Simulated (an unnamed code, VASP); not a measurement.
**Si106SnGe25 (amorphous Si0.8Ge0.2): VASP beside the unnamed code**

Aim: how closely do two programs agree when they are given the same cell, functional and k mesh? Of the first pair: The structure shown is the start of the unnamed-code relaxation below; VASP solves that cell, so the two are compared at the walk's first step.

Main program and level: unnamed code; plane waves, with VASP 6.6.1 beside it; PBEsol.

## 1. The structure

The cell holds 132 atoms: 106 Si, 25 Ge and 1 Sn. Cell: a = 14.027 Å, b = 14.027 Å, c = 14.027 Å, α = 90.0°, β = 90.0°, γ = 90.0°. It derives from Si53Ge13 (amorphous Si0.8Ge0.2). As first built, before any earlier steps moved the atoms or strained the cell (in the runner's words): 132 atoms (106 Si, 26 Ge) placed at random at 2.93 g/cm^3, melted at 3500 K for 10 ps at fixed volume with the Tersoff potential (Tersoff, Phys. Rev. B 39, 5566 (1989)). Quenched from 3500 K to 500 K at 5 K/ps and fixed volume, annealed at 1000 K for 20 ps, held 5 ps. Nearest the centre at fractional (0.056, 0.535, 0.374): Sn132 at 0.00 Å, Si13 at 2.39 Å, Si73 at 2.41 Å, Si54 at 2.43 Å, Si106 at 2.54 Å, Ge130 at 3.18 Å, Si83 at 3.59 Å, Si44 at 3.73 Å.

## 2. The unnamed code: relaxation, PBEsol

The unnamed code runs on its default PAW (the set named soft_2) files.

The two programs are compared at the cell with which this relaxation starts, whose forces are those of its first step.

input.yaml

```yaml
crystal:
  lattice:
    - [14.0275, 0.0, 0.0]
    - [0.0, 14.0275, 0.0]
    - [0.0, 0.0, 14.0275]
  atoms:
    - { symbol: Si, position: [0.73435, 0.09473, 0.30598] }
    - { symbol: Si, position: [0.56747, 0.60893, 0.66889] }
[... 5 atom lines left out ...]
    - { symbol: Si, position: [0.24998, 0.82867, 0.4448] }
[... 4 atom lines left out ...]
    - { symbol: Si, position: [0.94208, 0.45037, 0.28022] }
    - { symbol: Si, position: [0.15742, 0.58192, 0.12665] }
    - { symbol: Si, position: [0.47057, 0.50846, 0.43736] }
[... 5 atom lines left out ...]
    - { symbol: Si, position: [0.19985, 0.85494, 0.28536] }
[... 8 atom lines left out ...]
    - { symbol: Si, position: [0.0444, 0.2775, 0.70422] }
[... 1 atom line left out ...]
    - { symbol: Si, position: [0.80237, 0.40664, 0.62264] }
    - { symbol: Si, position: [0.83619, 0.34495, 0.35615] }
[... 1 atom line left out ...]
    - { symbol: Si, position: [0.99796, 0.63221, 0.08846] }
[... 7 atom lines left out ...]
    - { symbol: Si, position: [0.94137, 0.41831, 0.74036] }
    - { symbol: Si, position: [0.14288, 0.29533, 0.44805] }
[... 6 atom lines left out ...]
    - { symbol: Si, position: [0.36183, 0.71003, 0.48142] }
[... 2 atom lines left out ...]
    - { symbol: Si, position: [0.04995, 0.42321, 0.50612] }
[... 2 atom lines left out ...]
    - { symbol: Si, position: [0.26881, 0.67632, 0.03929] }
    - { symbol: Si, position: [0.97658, 0.16579, 0.20323] }
[... 3 atom lines left out ...]
    - { symbol: Si, position: [0.22035, 0.37376, 0.19139] }
[... 1 atom line left out ...]
    - { symbol: Si, position: [0.8733, 0.39113, 0.02787] }
    - { symbol: Si, position: [0.96734, 0.57981, 0.69161] }
[... 4 atom lines left out ...]
    - { symbol: Si, position: [0.9561, 0.19702, 0.57475] }
[... 2 atom lines left out ...]
    - { symbol: Si, position: [0.00843, 0.69259, 0.4236] }
    - { symbol: Si, position: [0.83802, 0.68242, 0.46507] }
[... 8 atom lines left out ...]
    - { symbol: Si, position: [0.30076, 0.52031, 0.44658] }
    - { symbol: Si, position: [0.90382, 0.33838, 0.5092] }
    - { symbol: Si, position: [0.12776, 0.75215, 0.53304] }
[... 1 atom line left out ...]
    - { symbol: Si, position: [0.98598, 0.79292, 0.13996] }
    - { symbol: Si, position: [0.88382, 0.51859, 0.13901] }
    - { symbol: Si, position: [0.22005, 0.44806, 0.04095] }
[... 4 atom lines left out ...]
    - { symbol: Si, position: [0.2445, 0.63085, 0.58806] }
    - { symbol: Si, position: [0.07945, 0.14282, 0.47971] }
    - { symbol: Si, position: [0.82732, 0.57305, 0.5988] }
    - { symbol: Si, position: [0.24531, 0.81572, 0.12449] }
[... 1 atom line left out ...]
    - { symbol: Si, position: [0.72655, 0.58315, 0.17091] }
[... 2 atom lines left out ...]
    - { symbol: Si, position: [0.43591, 0.70944, 0.32862] }
    - { symbol: Si, position: [0.03718, 0.80571, 0.29976] }
[... 1 atom line left out ...]
    - { symbol: Si, position: [0.82598, 0.22258, 0.24454] }
    - { symbol: Si, position: [0.21166, 0.52822, 0.28126] }
[... 1 atom line left out ...]
    - { symbol: Ge, position: [0.37817, 0.31174, 0.22653] }
[... 1 atom line left out ...]
    - { symbol: Ge, position: [0.94025, 0.93485, 0.36074] }
[... 3 atom lines left out ...]
    - { symbol: Ge, position: [0.11765, 0.51532, 0.63668] }
[... 8 atom lines left out ...]
    - { symbol: Ge, position: [0.71911, 0.67762, 0.32956] }
    - { symbol: Ge, position: [0.37562, 0.59138, 0.22193] }
    - { symbol: Ge, position: [0.10041, 0.252, 0.10992] }
[... 1 atom line left out ...]
    - { symbol: Ge, position: [0.30297, 0.3426, 0.48313] }
[... 2 atom lines left out ...]
    - { symbol: Ge, position: [0.0714, 0.32707, 0.28581] }
[... 1 atom line left out ...]
    - { symbol: Ge, position: [0.66632, 0.37312, 0.3614] }
kpoints:
  mp_grid: { grid: [1, 1, 1] }
hamiltonian:
  xc: pbesol
scf:
  occupations: { method: fermi_dirac, width: 0.025 }
output:
  forces: true
  eigenvalues: true
relax:
  f_tol: 0.05
  max_steps: 90
```

Started as:

```console
dft run input.yaml --threads 4 --pin off --max-ram 8192MiB --backend cpu --events-out ev --progress --plain --runs-dir out
```

Numbers of over 12 decimals in the logs are rounded to 6 here.

Output:

```text
Engine: dft, aarch64-unknown-linux-gnu
Pseudopotentials: kind: paw
Pseudopotential: Si, paw, valence charge 4, recommended cutoff 420 eV (normal), Si.paw
Pseudopotential: Ge, paw, valence charge 14, recommended cutoff 420 eV (normal), Ge.paw
Pseudopotential: Sn, paw, valence charge 14, recommended cutoff 420 eV (normal), Sn.paw
Functional definition: PBEsol
  exchange = pbesol_x
  correlation = pbesol_c
Crystal: 132 atoms, lattice volume = 2760.202 Å³
Basis set: ecut = 420 eV, 54171 PW (Γ), exchange–correlation on 192×192×192 points (8 copies of the dense FFT grid, shifted against one another)
Bands: 526, of which v1, the nominal top of the filled ones, is band 394 counted from 1 (393 counted from 0)
Symmetry: 1 space group operations
Space group: P1 (ITA 1), of the structure as read, at distance tolerance 1.4e-4 Å
k-points: 1
Non-local potential: Si, projectors of the file, l = 0: 2, l = 1: 2, l = 2: 2
Non-local potential: Ge, projectors of the file, l = 0: 2, l = 1: 2, l = 2: 3, l = 3: 1
Non-local potential: Sn, projectors of the file, l = 0: 2, l = 1: 2, l = 2: 2, l = 3: 2
PAW form: soft (Blöchl's): semilocal exchange-correlation on the pseudo side does not see the compensation charge
PAW frozen core: Si, regenerated for the run's functional, and the local potential with it (the file was generated under x = pbe(κ = 0.804, μ = 0.219515), c = pbe(β = 0.066725))
PAW frozen core: Ge, regenerated for the run's functional, and the local potential with it (the file was generated under x = pbe(κ = 0.804, μ = 0.219515), c = pbe(β = 0.066725))
PAW frozen core: Sn, regenerated for the run's functional, and the local potential with it (the file was generated under x = pbe(κ = 0.804, μ = 0.219515), c = pbe(β = 0.066725))
PAW one-centre angular grid: Si, 110 points (default); XC on 64 Gauss nodes
PAW one-centre angular grid: Ge, 590 points (default); XC on 64 Gauss nodes
PAW one-centre angular grid: Sn, 590 points (default); XC on 64 Gauss nodes
Initial density: superposition of atomic densities (neutral atoms: chi_scale 0, normalization atom), corrected by the library's trained network
Initial wavefunctions: pseudopotential atomic-orbital guess
Functional: x = pbesol(κ = 0.804, μ = 0.123457), c = pbesol(β = 0.046)
SCF iter   1: F=—  HF=-178138.059043 eV  |F-HF|=—  |Δ(HF+E_count)|=         —  Δρ=3.76e-3  dr2=1.40e0  ethr=1.77e-3  ⟨swp⟩=6.0  Hψ=2204  notcnv=0  defer=49
preconditioner: auto → Resta (q_TF=auto, 2.214 Å⁻¹)  ε∞=5.6  [insulator: Δε(μ)=0.228 eV  Ē_g=7.601 eV  σ=0.025 eV  W_gap=0.98  n_scr=484 (ndim 8)  ℏωp=16.2 eV  f_vac=0.007  D(μ)=2.03/eV (n_scr^D=0)  ε∞_Penn≈5.6]
SCF iter   2: F=—  HF=-178137.866183 eV  |F-HF|=—  |Δ(HF+E_count)|=   1.93e-1  Δρ=1.99e-3  dr2=2.50e-1  ethr=1.77e-4  ⟨swp⟩=2.0  Hψ=611  notcnv=0  defer=103
SCF iter   3: F=—  HF=-178137.817914 eV  |F-HF|=—  |Δ(HF+E_count)|=   4.83e-2  Δρ=4.58e-4  dr2=1.13e-2  ethr=3.17e-5  ⟨swp⟩=2.0  Hψ=708  notcnv=0  defer=112
SCF iter   4: F=—  HF=-178137.818041 eV  |F-HF|=—  |Δ(HF+E_count)|=   1.27e-4  Δρ=1.58e-4  dr2=1.21e-3  ethr=1.43e-6  ⟨swp⟩=2.0  Hψ=920  notcnv=0  defer=112
SCF iter   5: F=—  HF=-178137.818036 eV  |F-HF|=—  |Δ(HF+E_count)|=   4.64e-6  Δρ=7.23e-5  dr2=1.76e-4  ethr=1.53e-7  ⟨swp⟩=2.0  Hψ=808  notcnv=0  defer=112
SCF iter   6: F=-178137.818039 eV  HF=-178137.818023 eV  |F-HF|=1.58e-5  |Δ(HF+E_count)|=   1.28e-5  Δρ=2.68e-5  dr2=3.10e-5  ethr=7.93e-9  ⟨swp⟩=11.0  Hψ=3030  notcnv=0
SCF 1 converged in 6 iterations: F = -178137.818039 eV  dr2 = 3.10e-5
  greatest PAW one-centre occupation: 0.998 electrons in one spin orbital (limit 2), on the Ge atom at site 129 (counted from 0), in its partial waves of l = 2
relax step   1: F+E_penalty+E_count = -178137.81803900 eV  Δ(F+E_penalty+E_count) = +0.000e0 eV  max|allowed force component| = 1.609e0 eV/Å  Δτ_max = 0.0000 Å  (6 SCF iters, dr2 threshold 6.25e-5 eV, accepted)
Initial density: handed on by an earlier stage of this run
Initial wavefunctions: those handed on with the density
iter 1 solved again at ethr=2.40e-5 eV; its pass at ethr=3.10e-3 eV (dr2=1.89e-1 eV) is discarded
SCF iter   1: F=—  HF=-178138.293800 eV  |F-HF|=—  |Δ(HF+E_count)|=         —  Δρ=2.42e-3  dr2=1.84e-1  ethr=2.40e-5  ⟨swp⟩=2.0  Hψ=1748  notcnv=0  defer=111
preconditioner: auto → Resta (q_TF=auto, 2.214 Å⁻¹)  ε∞=5.6  [insulator: Δε(μ)=0.143 eV  Ē_g=7.609 eV  σ=0.025 eV  W_gap=0.89  n_scr=484 (ndim 8)  ℏωp=16.2 eV  f_vac=0.007  D(μ)=8.86/eV (n_scr^D=18)  ε∞_Penn≈5.6]
SCF iter   2: F=—  HF=-178138.270497 eV  |F-HF|=—  |Δ(HF+E_count)|=   2.33e-2  Δρ=1.32e-3  dr2=3.99e-2  ethr=2.34e-5  ⟨swp⟩=2.0  Hψ=578  notcnv=0  defer=111
SCF iter   3: F=—  HF=-178138.265783 eV  |F-HF|=—  |Δ(HF+E_count)|=   4.71e-3  Δρ=2.03e-4  dr2=1.44e-3  ethr=5.06e-6  ⟨swp⟩=2.0  Hψ=683  notcnv=0  defer=111
[...]
- { symbol: Si, position: [0.642062, 0.038439, 0.802067] }
    - { symbol: Si, position: [0.366362, 0.866231, 0.888364] }
    - { symbol: Si, position: [0.083337, 0.023826, 0.00677949] }
    - { symbol: Si, position: [0.043932, 0.277414, 0.703431] }
    - { symbol: Si, position: [0.330274, 0.045288, 0.134956] }
    - { symbol: Si, position: [0.801846, 0.407097, 0.621991] }
    - { symbol: Si, position: [0.834824, 0.340667, 0.356737] }
    - { symbol: Si, position: [0.327712, 0.467667, 0.801185] }
    - { symbol: Si, position: [1.000557, 0.629870, 0.090871] }
    - { symbol: Si, position: [0.790934, 0.940540, 0.266043] }
    - { symbol: Si, position: [0.525673, 0.567713, 0.956229] }
    - { symbol: Si, position: [0.441444, 0.388449, 0.707667] }
    - { symbol: Si, position: [0.525148, 0.467364, 0.589739] }
    - { symbol: Si, position: [0.105881, 0.860648, 0.043279] }
    - { symbol: Si, position: [0.430852, 0.652370, 0.069841] }
    - { symbol: Si, position: [0.037457, 0.617443, 0.929167] }
    - { symbol: Si, position: [0.941046, 0.418047, 0.740114] }
    - { symbol: Si, position: [0.142890, 0.294681, 0.449657] }
    - { symbol: Si, position: [0.279405, 0.238750, 0.905484] }
    - { symbol: Si, position: [0.519714, 0.799502, 0.854218] }
    - { symbol: Si, position: [0.674619, 0.631333, 0.00676936] }
    - { symbol: Si, position: [0.663997, 0.844910, 0.326632] }
    - { symbol: Si, position: [0.685009, 0.030506, 0.963897] }
    - { symbol: Si, position: [0.213353, 0.244543, 0.743004] }
[...]
- { symbol: Si, position: [0.726966, 0.582978, 0.170406] }
    - { symbol: Si, position: [0.208717, 0.025983, 0.266983] }
    - { symbol: Si, position: [0.017126, 0.322752, 0.976200] }
    - { symbol: Si, position: [0.437411, 0.711046, 0.331457] }
    - { symbol: Si, position: [0.036875, 0.809949, 0.298836] }
    - { symbol: Si, position: [0.105359, 0.455348, 0.918260] }
    - { symbol: Si, position: [0.825671, 0.220216, 0.243637] }
    - { symbol: Si, position: [0.224848, 0.529124, 0.276789] }
    - { symbol: Ge, position: [0.766770, 0.272597, 0.089831] }
    - { symbol: Ge, position: [0.378407, 0.311779, 0.225758] }
    - { symbol: Ge, position: [0.213186, 0.139225, 0.037203] }
    - { symbol: Ge, position: [0.939102, 0.937811, 0.360080] }
    - { symbol: Ge, position: [0.053381, 0.884563, 0.623724] }
    - { symbol: Ge, position: [0.553938, 0.233309, 0.371978] }
    - { symbol: Ge, position: [0.294638, 0.981630, 0.511374] }
    - { symbol: Ge, position: [0.118712, 0.515804, 0.639775] }
    - { symbol: Ge, position: [0.532948, 0.168996, 0.783569] }
    - { symbol: Ge, position: [0.583155, 0.997975, 0.098633] }
    - { symbol: Ge, position: [0.257204, 0.735067, 0.873580] }
    - { symbol: Ge, position: [0.652076, 0.363912, 0.542367] }
    - { symbol: Ge, position: [0.503838, 0.223213, 0.132615] }
    - { symbol: Ge, position: [0.859382, 0.906032, 0.111162] }
    - { symbol: Ge, position: [0.778995, 0.597299, 0.871147] }
    - { symbol: Ge, position: [0.519498, 0.724882, 0.553975] }
    - { symbol: Ge, position: [0.719578, 0.677896, 0.329403] }
    - { symbol: Ge, position: [0.382203, 0.594413, 0.222103] }
    - { symbol: Ge, position: [0.098073, 0.250311, 0.111141] }
    - { symbol: Ge, position: [0.602764, 0.192229, 0.531612] }
    - { symbol: Ge, position: [0.303319, 0.341251, 0.482450] }
    - { symbol: Ge, position: [0.149566, 0.029940, 0.589428] }
    - { symbol: Ge, position: [0.048349, 0.073154, 0.325354] }
    - { symbol: Ge, position: [0.072767, 0.330249, 0.287245] }
    - { symbol: Sn, position: [0.059430, 0.539187, 0.374900] }
    - { symbol: Ge, position: [0.666178, 0.372039, 0.361142] }
```

Wall time 4 min (4 threads of Arm Neoverse V1, shared host); peak memory 3.9 GiB.

In the SCF lines HF is the Harris–Foulkes energy and dr2 the Hartree energy of the density residual, in eV; the loop may stop once dr2 is under the threshold and the program's other checks hold. Hψ counts applications of the Hamiltonian.

## 3. VASP: single point, PBEsol, start cell, pair 1

The same cell, functional, mesh and smearing now go to VASP, with its own data sets.

Lines of VASP's logs that name or quote its potential files are left out.

INCAR

```
SYSTEM = Si106SnGe25
PREC = Accurate
ENCUT = 410
EDIFF = 1E-06
NELM = 120
ISMEAR = -1
SIGMA = 0.025
LREAL = Auto
ALGO = Normal
GGA = PS
NBANDS = 486
LORBIT = 11
LWAVE = .FALSE.
LCHARG = .FALSE.
ISIF = 2
LASPH = .TRUE.
GGA_COMPAT = .FALSE.
EFERMI = MIDGAP
```

POSCAR

```
Si106SnGe25
1.0
   14.0275000000      0.0000000000      0.0000000000
    0.0000000000     14.0275000000      0.0000000000
    0.0000000000      0.0000000000     14.0275000000
Si Ge Sn
106 25 1
Direct
    0.7343503832      0.0947282124      0.3059775441
    0.5674710390      0.6089324541      0.6688932454
[... 5 atom lines left out ...]
    0.2499803957      0.8286722509      0.4447977188
[... 4 atom lines left out ...]
    0.9420780610      0.4503724826      0.2802209945
    0.1574193548      0.5819212262      0.1266512208
    0.4705685261      0.5084583853      0.4373623240
[... 5 atom lines left out ...]
    0.1998502941      0.8549420781      0.2853608982
[... 8 atom lines left out ...]
    0.0443985029      0.2774977722      0.7042167172
[... 1 atom line left out ...]
    0.8023667795      0.4066369631      0.6226412404
    0.8361931919      0.3449509891      0.3561504188
[... 1 atom line left out ...]
    0.9979611477      0.6322081625      0.0884619497
[... 7 atom lines left out ...]
    0.9413723044      0.4183068972      0.7403600071
    0.1428764926      0.2953270362      0.4480484762
[... 6 atom lines left out ...]
    0.3618321155      0.7100267332      0.4814186420
[... 2 atom lines left out ...]
    0.0499518802      0.4232115487      0.5061201212
[... 2 atom lines left out ...]
    0.2688076992      0.6763215113      0.0392871146
    0.9765817145      0.1657886295      0.2032293709
[... 3 atom lines left out ...]
    0.2203528783      0.3737586883      0.1913883443
[... 1 atom line left out ...]
    0.8732988772      0.3911317056      0.0278666904
    0.9673427197      0.5798110854      0.6916129032
[... 4 atom lines left out ...]
    0.9561005168      0.1970201390      0.5747495990
[... 2 atom lines left out ...]
    0.0084334343      0.6925895562      0.4235965069
    0.8380181786      0.6824166815      0.4650721796
[... 8 atom lines left out ...]
    0.3007592230      0.5203065407      0.4465799323
    0.9038175013      0.3383781857      0.5091997861
    0.1277633220      0.7521511317      0.5330386740
[... 1 atom line left out ...]
    0.9859775441      0.7929210479      0.1399607913
    0.8838210658      0.5185884869      0.1390126537
    0.2200534664      0.4480627339      0.0409481376
[... 4 atom lines left out ...]
    0.2444983069      0.6308465514      0.5880591695
    0.0794510782      0.1428194618      0.4797077170
    0.8273177687      0.5730529317      0.5988023525
    0.2453109963      0.8157191232      0.1244911780
[... 1 atom line left out ...]
    0.7265514169      0.5831473891      0.1709071467
[... 2 atom lines left out ...]
    0.4359080378      0.7094421672      0.3286187845
    0.0371769738      0.8057102121      0.2997611834
[... 1 atom line left out ...]
    0.8259775441      0.2225770807      0.2445410800
    0.2116628052      0.5282195687      0.2812618072
[... 1 atom line left out ...]
    0.3781714489      0.3117376582      0.2265264659
[... 1 atom line left out ...]
    0.9402530743      0.9348494030      0.3607414008
[... 3 atom lines left out ...]
    0.1176474782      0.5153234718      0.6366779540
[... 8 atom lines left out ...]
    0.7191088932      0.6776189628      0.3295597933
    0.3756193192      0.5913812155      0.2219283550
    0.1004099091      0.2519978613      0.1099198004
[... 1 atom line left out ...]
    0.3029691677      0.3425984673      0.4831295669
[... 2 atom lines left out ...]
    0.0714026020      0.3270718232      0.2858100160
[... 1 atom line left out ...]
    0.0559401176      0.5353270362      0.3738513634
```

KPOINTS

```
Automatic mesh
0
Gamma
1 1 1
0 0 0
```

PAW data sets: Si, Ge_d and Sn_d (PBE family, release 64).

Started as:

```console
export OMP_NUM_THREADS=3
mpirun -np 1 vasp_gam
```

Output:

```text
[banner, memory and clock lines left out]
running    1 mpi-ranks, on    1 nodes
[...]
Offloading initialized ...    1 GPUs detected
[...]
|                                                                             |
|               ----> ADVICE to this user running VASP <----                  |
|                                                                             |
|     You enforced a specific xc type in the INCAR file but a different       |
|     [... a line on the potential file left out ...]
|     I HOPE YOU KNOW WHAT YOU ARE DOING!                                     |
|                                                                             |

 LDA part: xc-table for (Slater+PW92), standard interpolation
 POSCAR, INCAR and KPOINTS ok, starting setup
[...]
entering main loop
       N       E                     dE             d eps       ncg     rms          rms(c)
DAV:   1     0.130617162965E+05    0.13062E+05   -0.24369E+05  1060   0.245E+03
DAV:   2     0.215975338407E+04   -0.10902E+05   -0.10557E+05   972   0.656E+02
DAV:   3    -0.358687544820E+03   -0.25184E+04   -0.23578E+04  1138   0.221E+02
DAV:   4    -0.706750749866E+03   -0.34806E+03   -0.33341E+03  1240   0.842E+01
[...]
DAV:  17    -0.709363279463E+03   -0.38508E-05   -0.55533E-06  1040   0.108E-02    0.262E-03
DAV:  18    -0.709363280850E+03   -0.13874E-05   -0.22160E-06   816   0.394E-03    0.162E-03
DAV:  19    -0.709363281377E+03   -0.52662E-06   -0.81300E-07   688   0.344E-03
   1 F= -.70936328E+03 E0= -.70935477E+03  d E =-.170174E-01
```

Hardware: 1 × NVIDIA H100 80GB HBM3 (shared with other runs) with 1 MPI rank × 3 threads of AMD EPYC 7R13 (Zen 3), shared host.

Parts of OUTCAR (step 3):

```text
  FREE ENERGIE OF THE ION-ELECTRON SYSTEM (eV)
  ---------------------------------------------------
  free  energy   TOTEN  =      -709.3632813770 eV

  energy  without entropy=     -709.3462639408  energy(sigma->0) =     -709.35477266
```

The run ends at a pressure of -1.18 GPa, with forces up to 1.9 eV/Å.

(Part 1 of 2 ends here.)

[Lines on the potential files, build, host, timing and source positions are cut from VASP's logs without a mark.]

[Logs are printed without paths, hosts, clocks, repeated set-up lines and the standing remarks that a program may print on its own settings, such as how far it seeks lower states.]

[Hosts, paths, dates, database ids (printed as entryN), source tags and the programs' standing remarks are cut or masked in the printed files.]

[VASP runs that did not converge can be left out without a line of their own.]
